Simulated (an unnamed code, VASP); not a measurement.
# Si5P6O25 (R-3) in two plane-wave programs, part 2 of 2

One calculation is typed for both programs; each brings its own data sets. How far apart do they land? Of the first pair: The structure shown is the start of the unnamed-code relaxation below; VASP solves that cell, so the two are compared at the walk's first step.

VASP 6.6.1 and the unnamed code.

So far. Step 3 (VASP: single point, PBEsol, start cell, pair 1): The run ends at a pressure of 3.69 GPa, with forces up to 0.51 eV/Å.

### 4. Side by side

Known differences besides the potentials themselves: the cutoff is 420 eV in the unnamed code and 520 eV in VASP (PREC = Accurate, projectors in real space); the unnamed code makes its cores anew for this functional, VASP keeps those of its PBE data sets. Total energies have different zeros and are not compared.

Forces on 10 of the 36 atoms, those with the largest forces and the largest differences (eV/Å; atoms numbered as in POSCAR):

```tsv
atom	unnamed code x, y, z	VASP x, y, z
P8	-0.139, -0.193, 0.186	-0.086, -0.121, 0.110
P10	-0.237, 0.024, -0.186	-0.148, 0.013, -0.110
P11	0.139, 0.193, -0.186	0.086, 0.121, -0.110
O12	-0.222, -0.544, -0.081	-0.192, -0.458, -0.076
O13	0.582, 0.080, -0.081	0.493, 0.063, -0.076
O14	-0.360, 0.464, -0.081	-0.301, 0.396, -0.076
O15	0.222, 0.544, 0.081	0.192, 0.458, 0.076
O16	-0.582, -0.080, 0.081	-0.493, -0.063, 0.076
O17	0.360, -0.464, 0.081	0.301, -0.396, 0.076
O30	0.256, 0.085, -0.523	0.220, 0.087, -0.457
```

The forces differ by 50 meV/Å r.m.s., which is 22.6 % of the r.m.s. force of 0.221 eV/Å (both taken over all components).

### 5. The unnamed code: relaxation, PBEsol

This run makes the geometry at which the two programs are then compared. The cell compared in this pair holds 435.93 Å³, against 430.86 Å³ for the pair before.

The structure compared here is the end of the unnamed-code relaxation.

This is the run of step 2 again, met here at its other cell.

### 6. VASP: single point, PBEsol, relaxed cell, pair 2

The same cell, functional, mesh and smearing now go to VASP, with its own data sets.

File INCAR:

```
SYSTEM = Si5P6O25
PREC = Accurate
ENCUT = 600
EDIFF = 1E-06
NELM = 120
ISMEAR = -1
SIGMA = 0.01
LREAL = Auto
ALGO = Normal
GGA = PS
NBANDS = 128
LORBIT = 11
LWAVE = .FALSE.
LCHARG = .FALSE.
ISIF = 2
LASPH = .TRUE.
GGA_COMPAT = .FALSE.
EFERMI = MIDGAP
KPAR = 4
```

File POSCAR:

```
Si5P6O25
1.0
    3.9435071217      2.2767849150      8.0921046170
   -3.9435071217      2.2767849150      8.0921046170
    0.0000000000     -4.5535697798      8.0921046312
Si P O
5 6 25
Direct
    0.0000000000      0.0000000000      0.0000000000
    0.1797609466      0.1797609466      0.1797609466
    0.8202390534      0.8202390534      0.8202390534
    0.4341214009      0.4341214009      0.4341214009
    0.5658785991      0.5658785991      0.5658785991
    0.8266527321      0.0733842381      0.3775421030
    0.0733842381      0.3775421030      0.8266527321
    0.3775421030      0.8266527321      0.0733842381
    0.1733472679      0.9266157619      0.6224578970
    0.9266157619      0.6224578970      0.1733472679
    0.6224578970      0.1733472679      0.9266157619
    0.4278836205      0.1405911989      0.0966792926
    0.0966792926      0.4278836205      0.1405911989
    0.1405911989      0.0966792926      0.4278836205
    0.5721163795      0.8594088011      0.9033207074
    0.9033207074      0.5721163795      0.8594088011
    0.8594088011      0.9033207074      0.5721163795
    0.5698766251      0.4087394679      0.7920052371
    0.7920052371      0.5698766251      0.4087394679
    0.4087394679      0.7920052371      0.5698766251
    0.4301233749      0.5912605321      0.2079947629
    0.2079947629      0.4301233749      0.5912605321
    0.5000000000      0.5000000000      0.5000000000
    0.9242746300      0.2217886982      0.2663655518
    0.2217886982      0.2663655518      0.9242746300
    0.2663655518      0.9242746300      0.2217886982
    0.0757253700      0.7782113018      0.7336344482
    0.7782113018      0.7336344482      0.0757253700
    0.7336344482      0.0757253700      0.7782113018
    0.8968151268      0.9743411428      0.2504295939
    0.9743411428      0.2504295939      0.8968151268
    0.2504295939      0.8968151268      0.9743411428
    0.1031848732      0.0256588572      0.7495704061
    0.0256588572      0.7495704061      0.1031848732
    0.7495704061      0.1031848732      0.0256588572
    0.5912605321      0.2079947629      0.4301233749
```

File KPOINTS:

```
Automatic mesh
0
Gamma
4 4 4
0 0 0
```

The projector-augmented-wave data sets are Si, P and O (PBE family, release 64).

Command:

```console
$ mpirun -np 4 vasp_std
```

Numbers of over 12 decimals in the logs are rounded to 6 here.

The log of the run:

```text
[banner, memory and clock lines left out]
running    4 mpi-ranks, on    1 nodes
[...]
[... a notice as in an earlier step ...]

 LDA part: xc-table for (Slater+PW92), standard interpolation
 POSCAR, INCAR and KPOINTS ok, starting setup
[...]
entering main loop
       N       E                     dE             d eps       ncg     rms          rms(c)
DAV:   1     0.144724628432E+04    0.14472E+04   -0.11623E+05  3584   0.164E+03
DAV:   2    -0.204039180979E+03   -0.16513E+04   -0.16102E+04  4400   0.362E+02
DAV:   3    -0.312279903830E+03   -0.10824E+03   -0.10764E+03  4272   0.973E+01
DAV:   4    -0.314112904340E+03   -0.18330E+01   -0.18258E+01  4552   0.133E+01
[...]
DAV:  14    -0.282838033348E+03   -0.18856E-04   -0.73831E-05  4240   0.325E-02    0.245E-02
DAV:  15    -0.282838034785E+03   -0.14378E-05   -0.23641E-05  4056   0.208E-02    0.552E-03
DAV:  16    -0.282838034913E+03   -0.12741E-06   -0.33255E-06  3760   0.783E-03
   1 F= -.28283803E+03 E0= -.28283803E+03  d E =0.000000E+00
```

Hardware: 4 MPI ranks of AMD EPYC 7R43 (Zen 3), shared host.

OUTCAR, selected parts (step 6):

```text
  Total       -0.9408671     -0.9408671     -0.7822324      0.0000001      0.0000000      0.0000000
  in kB       -3.4579721     -3.4579721     -2.8749415      0.0000005      0.0000000      0.0000000
  external PRESSURE =      -3.2636285 kB  Pullay stress =       0.0000000 kB

 POSITION                                       TOTAL-FORCE (eV/Angst)
 -----------------------------------------------------------------------------------
      0.00000      0.00000      0.00000        -0.000000      0.000000     -0.000000
      0.00000      0.00000      4.36393        -0.000000      0.000000      0.079140
      0.00000      0.00000     19.91238        -0.000000     -0.000000     -0.079140
      0.00000      0.00000     10.53887        -0.000000     -0.000000     -0.053782
      0.00000      0.00000     13.73745        -0.000000      0.000000      0.053782
      2.97052      0.33003     10.33830         0.021448     -0.077183     -0.074958
     -1.19945     -2.73756     10.33830        -0.077567      0.020017     -0.074958
     -1.77107      2.40753     10.33830         0.056119      0.057166     -0.074958
     -2.97052     -0.33003     13.93801        -0.021448      0.077183      0.074958
      1.19945      2.73756     13.93801         0.077567     -0.020017      0.074958
      1.77107     -2.40753     13.93801        -0.056119     -0.057166      0.074958
      1.13294      0.85406      5.38250         0.018421      0.069725     -0.002939
     -1.30611      0.55413      5.38250        -0.069594     -0.018909     -0.002939
      0.17317     -1.40818      5.38250         0.051173     -0.050816     -0.002939
[...]
-----------------------------------------------------------------------------------
    total drift:                                0.000000     -0.000000      0.000000

  FREE ENERGIE OF THE ION-ELECTRON SYSTEM (eV)
  ---------------------------------------------------
  free  energy   TOTEN  =      -282.8380349128 eV

  energy  without entropy=     -282.8380349128  energy(sigma->0) =     -282.83803491

[... 1 part as in an earlier step ...]

[... 2 further parts left out ...]
[key lines of the parts left out:]
E-fermi :   4.3604
```

The run ends at a pressure of -0.33 GPa, with forces up to 0.11 eV/Å.

### 7. Side by side

What differs besides the data sets and the points named for the pairs above, as far as they apply: the cutoff is 420 eV in the unnamed code and 600 eV in VASP (PREC = Accurate, projectors in real space); the unnamed code's pressure holds a Pulay correction, VASP's none. Total energies have different zeros and are not compared.

Both answers:

```tsv
quantity	unnamed code	VASP	difference
pressure (GPa)	0.01	-0.33	+0.34
gap on the k mesh (eV)	5.786	5.769	+0.018
```

Forces on 9 of the 36 atoms, those with the largest forces and the largest differences (eV/Å; atoms numbered as in POSCAR):

```tsv
atom	unnamed code x, y, z	VASP x, y, z
P7	0.001, 0.000, 0.000	-0.078, 0.020, -0.075
P10	-0.001, 0.000, 0.000	0.078, -0.020, 0.075
P11	0.000, 0.001, 0.000	-0.056, -0.057, 0.075
O18	0.000, -0.001, 0.000	0.076, -0.077, -0.023
O19	0.001, 0.001, 0.000	0.029, 0.104, -0.023
O20	-0.001, 0.000, 0.000	-0.105, -0.027, -0.023
O21	0.000, 0.001, 0.000	-0.076, 0.077, 0.023
O22	-0.001, -0.001, 0.000	-0.029, -0.104, 0.023
O36	0.001, 0.000, 0.000	0.105, 0.027, 0.023
```

The forces differ by 45 meV/Å r.m.s., where the r.m.s. force is 0.001 eV/Å in the unnamed code and 0.045 eV/Å in VASP: the atoms lie near their places of rest in the unnamed code, so a percentage would say little (all taken over all components). A gap on the mesh is an upper bound, since the band edges may lie between its points.

### 8. Results

| Property | Result |
| --- | --- |
| r.m.s. force difference (single point, PBEsol, start cell, pair 1) | 23 % of the r.m.s. force |
| r.m.s. force difference (single point, PBEsol, relaxed cell, pair 2) | 45 meV/Å |

**Reading.** The r.m.s. force difference is 23 % of the r.m.s. force (single point, PBEsol, start cell, pair 1), beyond the 3 % picked in this series as the mark of a large difference. What causes the difference of the single point, PBEsol, start cell, pair 1 pair stays open here. What causes the difference of the single point, PBEsol, relaxed cell, pair 2 pair stays open here. How closely two codes agree says nothing of how well the functional describes the real material.

[Lines on the potential files, build, host, timing and source positions are cut from VASP's logs without a mark.]

[Logs are printed without paths, hosts, clocks, repeated set-up lines and the standing remarks that a program may print on its own settings, such as how far it seeks lower states.]

[Hosts, paths, dates, database ids (printed as entryN), source tags and the programs' standing remarks are cut or masked in the printed files.]

[VASP runs that did not converge can be left out without a line of their own.]
